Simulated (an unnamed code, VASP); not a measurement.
# GeP2O7 (P-1): VASP beside the unnamed code

One calculation is typed for both programs; each brings its own data sets. How far apart do they land? The cell is taken from a series of runs on this material, whose earlier steps may have relaxed, scaled, displaced or heated it; both programs get it as it stands.

Program: the unnamed code. Level of theory: plane waves, with VASP 6.6.1 beside it; PBEsol. Results are calculated unless marked as measured.

**1. The structure**

The cell holds 20 atoms: 2 Ge, 4 P and 14 O. Its edges and angles: a = 4.669 Å, b = 6.736 Å, c = 7.757 Å, α = 91.5°, β = 92.9°, γ = 105.3°.

**2. VASP: relaxation of cell and atoms, PBEsol**

The relaxed volume is the usual yardstick between codes: in a stiff, nearly cubic crystal its relative difference is about their pressure difference at one cell divided by the bulk modulus.

Lines of VASP's logs that name or quote its potential files are left out.

INCAR

```
SYSTEM = GeP2O7
PREC = Accurate
ENCUT = 600
EDIFF = 1E-07
NELM = 120
ISMEAR = 0
SIGMA = 0.01
LREAL = .FALSE.
ALGO = Normal
GGA = PS
NBANDS = 86
LORBIT = 11
LWAVE = .FALSE.
LCHARG = .FALSE.
ISIF = 3
IBRION = 2
NSW = 80
EDIFFG = -0.005
LASPH = .TRUE.
GGA_COMPAT = .FALSE.
NELMIN = 4
EFERMI = MIDGAP
KPAR = 4
```

POSCAR

```
GeP2O7
1.0
    4.6691580000      0.0000000000      0.0000000000
   -1.7820040000      6.4961850000      0.0000000000
   -0.3905930000     -0.3212920000      7.7407350000
Ge P O
2 4 14
Direct
    0.5000000000      0.5000000000      0.5000000000
    0.0000000000      0.0000000000      0.0000000000
    0.8877974070      0.2540394884      0.3106660414
    0.1122025930      0.7459605116      0.6893339586
    0.4787909025      0.8605942185      0.2373238459
    0.5212090975      0.1394057815      0.7626761541
    0.2067926616      0.9350394072      0.1925755112
    0.7932073384      0.0649605928      0.8074244888
    0.1542392959      0.2949798338      0.4381297125
    0.8457607041      0.7050201662      0.5618702875
    0.6949841314      0.0332218088      0.3624522736
    0.3050158686      0.9667781912      0.6375477264
    0.3002871994      0.5955812723      0.6745363328
    0.6997128006      0.4044187277      0.3254636672
    0.6150370164      0.3288241491      0.6587574694
    0.3849629836      0.6711758509      0.3412425306
    0.0425487570      0.7666718343      0.8771088921
    0.9574512430      0.2333281657      0.1228911079
    0.3520365587      0.1672424364      0.9192192989
    0.6479634413      0.8327575636      0.0807807011
```

KPOINTS

```
Automatic mesh
0
Gamma
6 5 4
0 0 0
```

PAW data sets: Ge_d, P and O (PBE family, release 64).

Started as:

```sh
mpirun -np 4 vasp_std
```

Numbers of over 12 decimals in the logs are rounded to 6 here.

The program printed:

```text
[banner, memory and clock lines left out]
running    4 mpi-ranks, on    1 nodes
 distrk:  each k-point on    1 cores,    4 groups
 distr:  one band on    1 cores,    1 groups

 POSCAR found type information on POSCAR GeP O
 POSCAR found :  3 types and      20 ions
|                                                                             |
|               ----> ADVICE to this user running VASP <----                  |
|                                                                             |
|     You have a (more or less) 'large supercell' and for larger cells it     |
|     might be more efficient to use real-space projection operators.         |
|     Therefore, try LREAL= Auto in the INCAR file.                           |
|     Mind: For very accurate calculation, you might also keep the            |
|     reciprocal projection scheme (i.e. LREAL=.FALSE.).                      |
|                                                                             |

|                                                                             |
|               ----> ADVICE to this user running VASP <----                  |
|                                                                             |
|     You enforced a specific xc type in the INCAR file but a different       |
|     [... a line on the potential file left out ...]
|     I HOPE YOU KNOW WHAT YOU ARE DOING!                                     |
|                                                                             |

 LDA part: xc-table for (Slater+PW92), standard interpolation
 POSCAR, INCAR and KPOINTS ok, starting setup
 FFT: planning ... GRIDC
 FFT: planning ... GRID_SOFT
 FFT: planning ... GRID
 WAVECAR not read
 entering main loop
       N       E                     dE             d eps       ncg     rms          rms(c)
DAV:   1     0.170947924806E+04    0.17095E+04   -0.69190E+04 16408   0.283E+03
DAV:   2     0.233540909877E+03   -0.14759E+04   -0.13265E+04 12540   0.102E+03
DAV:   3    -0.130339265554E+03   -0.36388E+03   -0.35775E+03 11600   0.267E+02
DAV:   4    -0.163599981883E+03   -0.33261E+02   -0.32983E+02 13360   0.882E+01
DAV:   5    -0.164828072946E+03   -0.12281E+01   -0.12242E+01 13416   0.166E+01    0.461E+01
DAV:   6    -0.147462419416E+03    0.17366E+02   -0.56246E+01 17104   0.691E+01    0.214E+01
DAV:   7    -0.147500535425E+03   -0.38116E-01   -0.55773E+00 15320   0.852E+00    0.713E+00
DAV:   8    -0.147414181444E+03    0.86354E-01   -0.51422E-01 15504   0.402E+00    0.167E+00
DAV:   9    -0.147402655294E+03    0.11526E-01   -0.79057E-02 16608   0.196E+00    0.495E-01
DAV:  10    -0.147404407037E+03   -0.17517E-02   -0.96950E-03 14144   0.479E-01    0.272E-01
DAV:  11    -0.147404724569E+03   -0.31753E-03   -0.11148E-03 15432   0.199E-01    0.568E-02
DAV:  12    -0.147404776876E+03   -0.52308E-04   -0.19884E-04 13160   0.710E-02    0.219E-02
DAV:  13    -0.147404786938E+03   -0.10062E-04   -0.47250E-05 13880   0.298E-02    0.163E-02
DAV:  14    -0.147404789526E+03   -0.25879E-05   -0.71889E-06 14096   0.151E-02    0.658E-03
DAV:  15    -0.147404790283E+03   -0.75738E-06   -0.97619E-07 12936   0.685E-03    0.127E-03
DAV:  16    -0.147404790532E+03   -0.24853E-06   -0.42890E-07 11896   0.301E-03    0.714E-04
DAV:  17    -0.147404790529E+03    0.28904E-08   -0.21962E-08  8656   0.957E-04
   1 F= -.14740479E+03 E0= -.14740479E+03  d E =-.147405E+03
[... from here on, the cycles between the ionic steps are left out ...]
  17 F= -.14746194E+03 E0= -.14746194E+03  d E =-.245626E-04
  18 F= -.14746198E+03 E0= -.14746198E+03  d E =-.669564E-04
  19 F= -.14746198E+03 E0= -.14746198E+03  d E =-.708679E-04
  20 F= -.14746201E+03 E0= -.14746201E+03  d E =-.292421E-04
  21 F= -.14746203E+03 E0= -.14746203E+03  d E =-.410343E-04
  22 F= -.14746204E+03 E0= -.14746204E+03  d E =-.140735E-04
  23 F= -.14746205E+03 E0= -.14746205E+03  d E =-.272054E-04
  24 F= -.14746206E+03 E0= -.14746206E+03  d E =-.987580E-05
  25 F= -.14746207E+03 E0= -.14746207E+03  d E =-.201394E-04
  26 F= -.14746208E+03 E0= -.14746208E+03  d E =-.561390E-05
  27 F= -.14746208E+03 E0= -.14746208E+03  d E =-.813790E-05
 curvature:  -0.59 expect dE=-0.148E-04 dE for cont linesearch -0.347E-08
 trial: gam= 0.54623 g(F)=  0.170E-04 g(S)=  0.811E-05 ort =-0.824E-06 (trialstep = 0.225E+00)
 search vector abs. value=  0.585E-04
 bond charge predicted
       N       E                     dE             d eps       ncg     rms          rms(c)
DAV:   1    -0.147462085630E+03   -0.46669E-05   -0.49625E-04 11180   0.871E-02    0.958E-03
DAV:   2    -0.147462085900E+03   -0.27008E-06   -0.12181E-05 13384   0.166E-02    0.446E-03
DAV:   3    -0.147462085638E+03    0.26216E-06   -0.80181E-07 13218   0.455E-03    0.244E-03
DAV:   4    -0.147462085537E+03    0.10051E-06   -0.18192E-07  7720   0.243E-03    0.762E-04
DAV:   5    -0.147462085532E+03    0.50240E-08   -0.57431E-08  6634   0.155E-03
  28 F= -.14746209E+03 E0= -.14746209E+03  d E =-.456109E-05
 trial-energy change:   -0.000005  1 .order   -0.000005   -0.000006   -0.000004
 step:   0.7166(harm=  0.7166)  dis= 0.00042  next Energy=  -147.462090 (dE=-0.885E-05)
 reached required accuracy - stopping structural energy minimisation
```

Parts of OUTCAR (step 2):

```text
ion  position               nearest neighbor table
   1  0.500  0.500  0.500-   9 1.86  10 1.86  15 1.86  16 1.86  13 1.87  14 1.87
   2  0.000  0.000  0.000-   7 1.86   8 1.86  17 1.88  18 1.88  19 1.88  20 1.88
   3  0.888  0.254  0.311-   9 1.51  14 1.51  18 1.52  11 1.60   5 2.85
   4  0.112  0.746  0.689-  10 1.51  13 1.51  17 1.52  12 1.60   6 2.85
   5  0.479  0.861  0.237-  16 1.50   7 1.51  20 1.52  11 1.59   3 2.85
   6  0.521  0.139  0.763-  15 1.50   8 1.51  19 1.52  12 1.59   4 2.85
   7  0.207  0.935  0.193-   5 1.51   2 1.86
   8  0.793  0.065  0.807-   6 1.51   2 1.86
   9  0.154  0.295  0.438-   3 1.51   1 1.86
  10  0.846  0.705  0.562-   4 1.51   1 1.86
  11  0.695  0.033  0.362-   5 1.59   3 1.60
  12  0.305  0.967  0.638-   6 1.59   4 1.60
  13  0.300  0.596  0.675-   4 1.51   1 1.87
  14  0.700  0.404  0.325-   3 1.51   1 1.87
  15  0.615  0.329  0.659-   6 1.50   1 1.86
  16  0.385  0.671  0.341-   5 1.50   1 1.86
  17  0.043  0.767  0.877-   4 1.52   2 1.88
  18  0.957  0.233  0.123-   3 1.52   2 1.88
  19  0.352  0.167  0.919-   6 1.52   2 1.88
  20  0.648  0.833  0.081-   5 1.52   2 1.88

  LATTYP: Found a triclinic cell.
 ALAT       =     4.6691580000
 B/A-ratio  =     1.9607844102
 C/A-ratio  =     1.6613787390
 COS(alpha) =     0.0060914033
 COS(beta)  =     0.0503520593
 COS(gamma) =     0.7046436334

 Subroutine GETGRP returns: Found  2 space group operations
 (whereof  2 operations were pure point group operations)

The static configuration has the point symmetry S_2 .

 Found     62 irreducible k-points:

   k-points           NKPTS =     62   k-points in BZ     NKDIM =     62   number of bands    NBANDS=     86

   dimension x,y,z NGX =    40 NGY =   54 NGZ =   64
   dimension x,y,z NGXF=    80 NGYF=  108 NGZF=  128

   ENCUT  =  600.0 eV  44.10 Ry    6.64 a.u.   9.33 13.45 15.49*2*pi/ulx,y,z

   NELECT =     132.0000    total number of electrons

 k-points in reciprocal lattice and weights: Automatic mesh
   0.00000000  0.00000000  0.00000000       0.008
   0.16666667 -0.00000000  0.00000000       0.017
   0.33333333 -0.00000000  0.00000000       0.017
   0.50000000 -0.00000000  0.00000000       0.008
   0.00000000  0.20000000  0.00000000       0.017
   0.16666667  0.20000000  0.00000000       0.017
   0.33333333  0.20000000  0.00000000       0.017
   0.50000000  0.20000000  0.00000000       0.017
  -0.33333333  0.20000000 -0.00000000       0.017
[...]
-0.33333333  0.40000000  0.50000000       0.017
  -0.16666667  0.40000000  0.50000000       0.017

 average (electrostatic) potential at core
       1 -76.6942       2 -76.5744       3 -87.5042       4 -87.5042       5 -87.5461
       6 -87.5461       7 -72.3902       8 -72.3902       9 -72.4176      10 -72.4176
      11 -73.4317      12 -73.4317      13 -72.3420      14 -72.3420      15 -72.5180
      16 -72.5180      17 -72.3436      18 -72.3436      19 -72.3577      20 -72.3577

 E-fermi :   3.5351

 k-point     1 :       0.0000    0.0000    0.0000
  band No.  band energies     occupation
    ...
     62       0.7393      2.00000
     63       0.7489      2.00000
     64       0.8045      2.00000
     65       1.2800      2.00000
     66       1.4301      2.00000
     67       5.6281      0.00000
     68       7.9843      0.00000
     69       8.8870      0.00000
     70       9.1748      0.00000
     71       9.5489      0.00000
    ...

 k-point     2 :       0.1667   -0.0000    0.0000
  band No.  band energies     occupation
    ...
     62       0.7136      2.00000
     63       0.7706      2.00000
     64       0.9101      2.00000
     65       1.2164      2.00000
     66       1.3780      2.00000
     67       5.9342      0.00000
     68       7.6286      0.00000
     69       8.9175      0.00000
     70       9.4410      0.00000
     71       9.5691      0.00000
    ...

 k-point     3 :       0.3333   -0.0000    0.0000
  band No.  band energies     occupation
    ...
     62       0.7447      2.00000
     63       0.8268      2.00000
     64       1.0124      2.00000
     65       1.0487      2.00000
     66       1.2728      2.00000
     67       6.5000      0.00000
     68       7.1263      0.00000
     69       9.0280      0.00000
     70       9.5460      0.00000
     71       9.7991      0.00000
    ...

  Total       -0.0018057      0.0265534     -0.0017016      0.0182176     -0.0093118      0.0126234
  in kB       -0.0122007      0.1794120     -0.0114971      0.1230902     -0.0629166      0.0852924
  external PRESSURE =       0.0519047 kB  Pullay stress =       0.0000000 kB

  energy-cutoff  :      600.00
  volume of cell :      237.13
      direct lattice vectors                 reciprocal lattice vectors
     4.681250672  0.001311581  0.003367295     0.213592352  0.058478294  0.013054211
    -1.784794625  6.519521272 -0.002451210    -0.000047571  0.153374876  0.006393557
    -0.386112558 -0.323969538  7.768824508    -0.000092594  0.000023046  0.128715961

 POSITION                                       TOTAL-FORCE (eV/Angst)
 -----------------------------------------------------------------------------------
      1.25517      3.09843      3.88487         0.000000     -0.000000     -0.000000
      0.00000     -0.00000      0.00000         0.000000     -0.000000      0.000000
      3.58401      1.55714      2.41568        -0.002158      0.002098     -0.002436
     -1.07366      4.63973      5.35406         0.002158     -0.002098      0.002436
      0.61343      5.53662      1.84193        -0.002635     -0.002113     -0.000145
      1.89691      0.66024      5.92781         0.002635      0.002113      0.000145
     -0.78568      6.03681      1.50122        -0.003349     -0.000287      0.001129
      3.29603      0.16005      6.26852         0.003349      0.000287     -0.001129
      0.03097      1.77567      3.41025         0.001913      0.000050      0.001629
      2.47937      4.42120      4.35949        -0.001913     -0.000050     -0.001629
      3.05687      0.09688      2.82856        -0.001122     -0.000026     -0.000155
     -0.54653      6.09999      4.94119         0.001122      0.000026      0.000155
      0.08772      3.65830      5.24808         0.000634     -0.002356      0.001715
      2.42263      2.53856      2.52166        -0.000634      0.002356     -0.001715
      2.04815      1.93568      5.11946        -0.000992      0.002754     -0.002061
      0.46220      4.26118      2.65028         0.000992     -0.002754      0.002061
     -1.50439      4.70809      6.82166        -0.000032     -0.001097      0.000143
      4.01473      1.48877      0.94808         0.000032      0.001097     -0.000143
      0.99446      0.79793      7.15197         0.003295     -0.002882     -0.000292
      1.51588      5.39893      0.61777        -0.003295      0.002882      0.000292
 -----------------------------------------------------------------------------------
    total drift:                               -0.000000      0.000000     -0.000000

  FREE ENERGIE OF THE ION-ELECTRON SYSTEM (eV)
  ---------------------------------------------------
  free  energy   TOTEN  =      -147.4620855321 eV

  energy  without entropy=     -147.4620855321  energy(sigma->0) =     -147.46208553

 reached required accuracy - stopping structural energy minimisation

 total charge
# of ion       s       p       d       tot
------------------------------------------
    1        0.859   1.122  10.474  12.455
    2        0.871   1.127  10.466  12.464
    3        0.904   1.501   0.000   2.405
    4        0.904   1.501   0.000   2.405
    5        0.903   1.505   0.000   2.407
    6        0.903   1.505   0.000   2.407
    7        1.554   3.629   0.000   5.183
    8        1.554   3.629   0.000   5.183
    9        1.554   3.629   0.000   5.182
   10        1.554   3.629   0.000   5.182
   11        1.557   3.654   0.000   5.211
   12        1.557   3.654   0.000   5.211
   13        1.556   3.613   0.000   5.169
   14        1.556   3.613   0.000   5.169
   15        1.550   3.638   0.000   5.188
   16        1.550   3.638   0.000   5.188
   17        1.559   3.601   0.000   5.160
   18        1.559   3.601   0.000   5.160
   19        1.559   3.605   0.000   5.164
   20        1.559   3.605   0.000   5.164
--------------------------------------------------
tot         27.123  58.999  20.940 107.062

[... 3 further parts left out ...]
```

CONTCAR:

```
GeP2O7
   1.00000000000000
     4.6812506723897673    0.0013115813426038    0.0033672946851815
    -1.7847946253398583    6.5195212724842628   -0.0024512102497640
    -0.3861125582886313   -0.3239695375810202    7.7688245076886444
  Ge              P               O
     2     4    14
Direct
     0.5000000000000000    0.5000000000000000    0.5000000000000000
     0.0000000000000000    0.0000000000000000    0.0000000000000000
     0.8881096282839103    0.2541000939451560    0.3106407145173894
     0.1118903717160898    0.7458999060548439    0.6893592854826104
     0.4788406826454488    0.8609257756184372    0.2371560295465123
     0.5211593173545512    0.1390742243815627    0.7628439704534877
     0.2048037455792612    0.9355309872800137    0.1934424208835962
     0.7951962544207384    0.0644690127199861    0.8065575791164036
     0.1549714798021925    0.2941447553904865    0.4389920817807782
     0.8450285201978074    0.7058552446095137    0.5610079182192221
     0.6955144948193209    0.0327976220162326    0.3637993920051609
     0.3044855051806791    0.9672023779837672    0.6362006079948392
     0.3011767740274004    0.5946416646795003    0.6755877240743323
     0.6988232259725996    0.4053583353204998    0.3244122759256672
     0.6174944999881853    0.3295193992653432    0.6588115122059885
     0.3825055000118148    0.6704806007346573    0.3411884877940114
     0.0430464701109458    0.7657894871195068    0.8783044899735639
     0.9569535298890540    0.2342105128804931    0.1216955100264359
     0.3524350185994091    0.1680622204643300    0.9204986198380145
     0.6475649814005910    0.8319377795356701    0.0795013801619854
```

The run keeps the 2 symmetry operations of its start, so it cannot find a distortion of lower symmetry.

[end of part 1 of 2]

[Lines on the potential files, build, host, timing and source positions are cut from VASP's logs without a mark.]

[Logs are printed without paths, hosts, clocks, repeated set-up lines and the standing remarks that a program may print on its own settings, such as how far it seeks lower states.]

[Hosts, paths, dates, database ids (printed as entryN), source tags and the programs' standing remarks are cut or masked in the printed files.]

[VASP runs that did not converge can be left out without a line of their own.]
